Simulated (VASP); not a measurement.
# Cu2Sb (P4/nmm) in VASP: notebook, part 2 of 2

VASP 6.6.1. The steps go on from the part before.

**5. Single point, PBEsol (15.30 Å³/atom)**

This run uses another cell than the first one, of 15.30 Å³/atom.

INCAR

```
SYSTEM = Cu2Sb
PREC = Accurate
ENCUT = 520
EDIFF = 1E-6
ISMEAR = 0
SIGMA = 0.1
LREAL = .FALSE.
LASPH = .TRUE.
NELM = 60
ALGO = Fast
ISIF = 2
LWAVE = .FALSE.
LCHARG = .FALSE.
GGA = PS
NBANDS = 36
```

KPOINTS

```
Automatic mesh
0
G
  10 10 6
  0 0 0
```

POSCAR

```
Cu2Sb
1.0
    3.9101739865      0.0000000000      0.0000000000
    0.0000000000      3.9101739865      0.0000000000
    0.0000000000      0.0000000000      6.0035478274
Cu Sb
4 2
Direct
    0.0000000000      0.0000000000      0.0000000000
    0.5000000000      0.5000000000      0.0000000000
    0.5000000000      0.0000000000      0.2651885280
    0.0000000000      0.5000000000      0.7348114720
    0.5000000000      0.0000000000      0.6957718443
    0.0000000000      0.5000000000      0.3042281557
```

Potentials or basis: VASP PAW PBE potentials, release 64 (Cu, Sb).

Started as:

```console
> cat potpaw_PBE.64/Cu/POTCAR potpaw_PBE.64/Sb/POTCAR > POTCAR
> mpirun -np 1 vasp_std > vasp.out
```

OUTCAR:

```text
SYSTEM = Cu2Sb
   PREC = Accurate
   ENCUT = 520
   EDIFF = 1E-6
   ISMEAR = 0
   LREAL = .FALSE.
   LASPH = .TRUE.
   NELM = 60
   ISIF = 2
   GGA = PS

 ion  position               nearest neighbor table
   1  0.000  0.000  0.000-   3 2.52   4 2.52   4 2.52   3 2.52   5 2.68   6 2.68   6 2.68   5 2.68
                             2 2.76   2 2.76   2 2.76   2 2.76
   2  0.500  0.500  0.000-   3 2.52   4 2.52   3 2.52   4 2.52   5 2.68   5 2.68   6 2.68   6 2.68
                             1 2.76   1 2.76   1 2.76   1 2.76
   3  0.500  0.000  0.265-   1 2.52   2 2.52   2 2.52   1 2.52   5 2.59   6 2.77   6 2.77   6 2.77
                             6 2.77
   4  0.000  0.500  0.735-   1 2.52   2 2.52   1 2.52   2 2.52   6 2.59   5 2.77   5 2.77   5 2.77
                             5 2.77
   5  0.500  0.000  0.696-   3 2.59   2 2.68   1 2.68   2 2.68   1 2.68   4 2.77   4 2.77   4 2.77
                             4 2.77   6 3.63   6 3.63   6 3.63   6 3.63
   6  0.000  0.500  0.304-   4 2.59   2 2.68   1 2.68   1 2.68   2 2.68   3 2.77   3 2.77   3 2.77
                             3 2.77   5 3.63   5 3.63   5 3.63   5 3.63

  LATTYP: Found a simple tetragonal cell.
 ALAT       =     3.9101739865
 C/A-ratio  =     1.5353659065

  Lattice vectors:
[... 196 lines left out ...]
 Fermi energy:         9.3848637150

 k-point     1 :       0.0000    0.0000    0.0000
  band No.  band energies     occupation
      1      -3.4223      2.00000
      2      -0.8256      2.00000
      3       2.2815      2.00000
      4       4.3856      2.00000
      5       4.6597      2.00000
      6       4.6597      2.00000
[... 925 lines left out ...]
     35      15.7078      0.00000
     36      15.8690      0.00000

 [... further k-points ...]

------------------------ aborting loop because EDIFF is reached ----------------------------------------

  FORCE on cell =-STRESS in cart. coord.  units (eV):
  Direction    XX          YY          ZZ          XY          YZ          ZX
  --------------------------------------------------------------------------------------
  -------------------------------------------------------------------------------------
  Total        2.2958613      2.2958613      2.3964338      0.0000000     -0.0000000      0.0000000
  in kB       40.0733901     40.0733901     41.8288464      0.0000000     -0.0000000      0.0000000
  external PRESSURE =      40.6585422 kB  Pullay stress =       0.0000000 kB

 VOLUME and BASIS-vectors are now :
 -----------------------------------------------------------------------------
  energy-cutoff  :      520.00
  volume of cell :       91.79
      direct lattice vectors                 reciprocal lattice vectors
     3.910173986  0.000000000  0.000000000     0.255743096  0.000000000  0.000000000
     0.000000000  3.910173986  0.000000000     0.000000000  0.255743096  0.000000000
     0.000000000  0.000000000  6.003547827     0.000000000  0.000000000  0.166568174

 POSITION                                       TOTAL-FORCE (eV/Angst)
 -----------------------------------------------------------------------------------
      0.00000      0.00000      0.00000        -0.000000      0.000000      0.000000
      1.95509      1.95509      0.00000        -0.000000     -0.000000      0.000000
      1.95509      0.00000      1.59207        -0.000000     -0.000000      0.020223
      0.00000      1.95509      4.41148         0.000000      0.000000     -0.020223
      1.95509      0.00000      4.17710        -0.000000     -0.000000     -0.013114
      0.00000      1.95509      1.82645        -0.000000      0.000000      0.013114
 -----------------------------------------------------------------------------------
    total drift:                                0.000000      0.000000      0.000000

  FREE ENERGIE OF THE ION-ELECTRON SYSTEM (eV)
  ---------------------------------------------------
  free  energy   TOTEN  =       -26.3342261665 eV

  energy  without entropy=      -26.3259031788  energy(sigma->0) =      -26.33006467
```

OSZICAR:

```text
N       E                     dE             d eps       ncg     rms          rms(c)
DAV:   1     0.434080598847E+03    0.43408E+03   -0.22627E+04  6064   0.208E+03
DAV:   2     0.118632188560E+02   -0.42222E+03   -0.40966E+03  6052   0.399E+02
DAV:   3    -0.293358699629E+02   -0.41199E+02   -0.39359E+02  6772   0.166E+02
DAV:   4    -0.308082334276E+02   -0.14724E+01   -0.14598E+01  8892   0.372E+01
DAV:   5    -0.308296640260E+02   -0.21431E-01   -0.21426E-01  9292   0.405E+00    0.182E+01
RMM:   6    -0.298405844550E+02    0.98908E+00   -0.59997E+01  6719   0.997E+01    0.124E+01
RMM:   7    -0.263395018318E+02    0.35011E+01   -0.14686E+01  6281   0.537E+01    0.236E+00
RMM:   8    -0.263261129144E+02    0.13389E-01   -0.45253E-01  6708   0.795E+00    0.864E-01
RMM:   9    -0.263321654577E+02   -0.60525E-02   -0.20068E-01  7360   0.294E+00    0.457E-01
RMM:  10    -0.263335437262E+02   -0.13783E-02   -0.53263E-02  7455   0.212E+00    0.173E-01
RMM:  11    -0.263342138073E+02   -0.67008E-03   -0.19687E-02  7533   0.128E+00    0.164E-01
RMM:  12    -0.263342507211E+02   -0.36914E-04   -0.71150E-03  6820   0.902E-01    0.153E-01
RMM:  13    -0.263341626420E+02    0.88079E-04   -0.31529E-03  7742   0.494E-01    0.414E-02
RMM:  14    -0.263342360744E+02   -0.73432E-04   -0.83357E-04  8547   0.157E-01    0.328E-02
RMM:  15    -0.263342228149E+02    0.13259E-04   -0.88707E-05  7013   0.102E-01    0.104E-02
RMM:  16    -0.263342256154E+02   -0.28005E-05   -0.54754E-05  7616   0.439E-02    0.416E-03
RMM:  17    -0.263342261665E+02   -0.55107E-06   -0.61711E-06  5846   0.181E-02
   1 F= -.26334226E+02 E0= -.26330065E+02  d E =-.832299E-02
```

Wall time 2.8 min (1 thread of Intel Xeon 6975P-C (Granite Rapids), shared host); peak memory 0.35 GiB.

Results:

```
Free energy            : -26.3342 eV
Pressure               : 4.1 GPa
Largest force          : 0.020 eV/Å
Band gap on the k mesh : zero (bands 27 and 28 overlap by 3.78 eV)
```

Forces on the atoms (eV/Å):
```
Cu   0.000  0.000  0.000
Cu   0.000  0.000  0.000
Cu   0.000  0.000  0.020
Cu   0.000  0.000 -0.020
Sb   0.000  0.000 -0.013
Sb   0.000  0.000  0.013
```

Caveat: the cell stands under pressure; the PAW data sets were made with another functional, which shifts forces and pressure a little; spin-orbit coupling is left out, which moves the levels of the heavy elements.

**6. Single point, PBEsol**

This run uses another cell than the first one, of 15.77 Å³/atom.

INCAR

```
PREC = Accurate
ENCUT = 520
EDIFF = 1E-6
ISMEAR = 0
SIGMA = 0.1
LREAL = F
LASPH = T
NELM = 60
ALGO = Fast
ISIF = 2
LWAVE = F
LCHARG = T
GGA = PS
LELF = T
LVHAR = T
NBANDS = 36
```

KPOINTS

```
regular mesh
0
Gamma
  10 10 6
```

POSCAR

```
Cu2Sb
1.0
    3.9573510277      0.0000000000      0.0000000000
    0.0000000000      3.9573510277      0.0000000000
    0.0000000000      0.0000000000      6.0425361133
Cu Sb
4 2
Direct
    0.0000000000      0.0000000000      0.0000000000
    0.5000000000      0.5000000000      0.0000000000
    0.5000000000      0.0000000000      0.2640353169
    0.0000000000      0.5000000000      0.7359646831
    0.5000000000      0.0000000000      0.6975289760
    0.0000000000      0.5000000000      0.3024710240
```

Potentials or basis: VASP PAW PBE potentials, release 64 (Cu, Sb).

Started as:

```console
> cat potpaw_PBE.64/Cu/POTCAR potpaw_PBE.64/Sb/POTCAR > POTCAR
> mpirun -np 1 vasp_std > vasp.out
```

It took 2.5 min on 1 thread of Intel Xeon 6975P-C (Granite Rapids), shared host; peak memory 0.36 GiB.

It converged, with:

- Free energy: -26.3721 eV
- Pressure: 0.5 GPa
- Largest force: 0.017 eV/Å
- Band gap on the k mesh: zero (bands 27 and 28 overlap by 3.73 eV)

Forces on the atoms (eV/Å):
```
Cu   0.000  0.000  0.000
Cu   0.000  0.000  0.000
Cu   0.000  0.000  0.017
Cu   0.000  0.000 -0.017
Sb   0.000  0.000 -0.015
Sb   0.000  0.000  0.015
```

Levels at points of the mesh, in eV from the Fermi level:
| k point | band 25 | band 26 | band 27 | band 28 | band 29 | band 30 |
| --- | --- | --- | --- | --- | --- | --- |
| (0.00, 0.00, 0.00) | -2.50 | -1.03 | 1.39 | 1.39 | 1.82 | 2.81 |
| (0.50, 0.00, 0.00) | -1.91 | -1.91 | 0.97 | 0.97 | 2.90 | 2.90 |
| (0.50, 0.50, 0.00) | -2.51 | -2.51 | -2.29 | -2.29 | -0.16 | -0.16 |
| (0.00, 0.00, 0.50) | -1.07 | -1.07 | -0.18 | -0.18 | 1.56 | 2.06 |
| (0.50, 0.00, 0.50) | 0.73 | 0.73 | 1.44 | 1.44 | 1.55 | 1.55 |
| (0.50, 0.50, 0.50) | -2.58 | -2.58 | -1.99 | -1.99 | 3.25 | 3.25 |

Caveat: the PAW data sets were made with another functional, which shifts forces and pressure a little; spin-orbit coupling is left out, which moves the levels of the heavy elements.

**7. The runs side by side**

| cell | further INCAR settings | gap on the mesh (eV) | pressure (GPa) | largest force (eV/Å) |
| --- | --- | --- | --- | --- |
| a = 3.761, b = 3.761, c = 5.887 Å, 6 atoms, atomic positions A | ALGO = Fast; EDIFF = 1e-07; NBANDS = 36 | none | 19.6 | 0.02 |
| a = 3.811, b = 3.811, c = 5.931 Å, 6 atoms, atomic positions B | ALGO = Fast; EDIFF = 1e-07; NBANDS = 36 | none | 13.4 | 0.02 |
| a = 3.860, b = 3.860, c = 5.971 Å, 6 atoms, atomic positions C | ALGO = Fast; EDIFF = 1e-07; NBANDS = 36 | none | 8.3 | 0.02 |
| a = 3.910, b = 3.910, c = 6.004 Å, 6 atoms, atomic positions D | ALGO = Fast; EDIFF = 1e-06; NBANDS = 36 | none | 4.1 | 0.02 |
| a = 3.957, b = 3.957, c = 6.043 Å, 6 atoms, atomic positions E | ALGO = Fast; EDIFF = 1e-06; NBANDS = 36 | none | 0.5 | 0.02 |

Alike in all rows: task single point; level PBEsol; potentials or basis VASP PAW PBE potentials, release 64 (Cu, Sb); no spin polarisation; k mesh 10 × 10 × 6; cutoff (eV) 520; smearing gaussian 0.1 eV.

Caveats: the PAW data sets were made with another functional, which shifts forces and pressure a little; spin-orbit coupling is left out, which moves the levels of the heavy elements; the cell stands under pressure (at least some runs).

Total energies depend on the potentials used, so only differences within one code and one set of settings carry meaning.
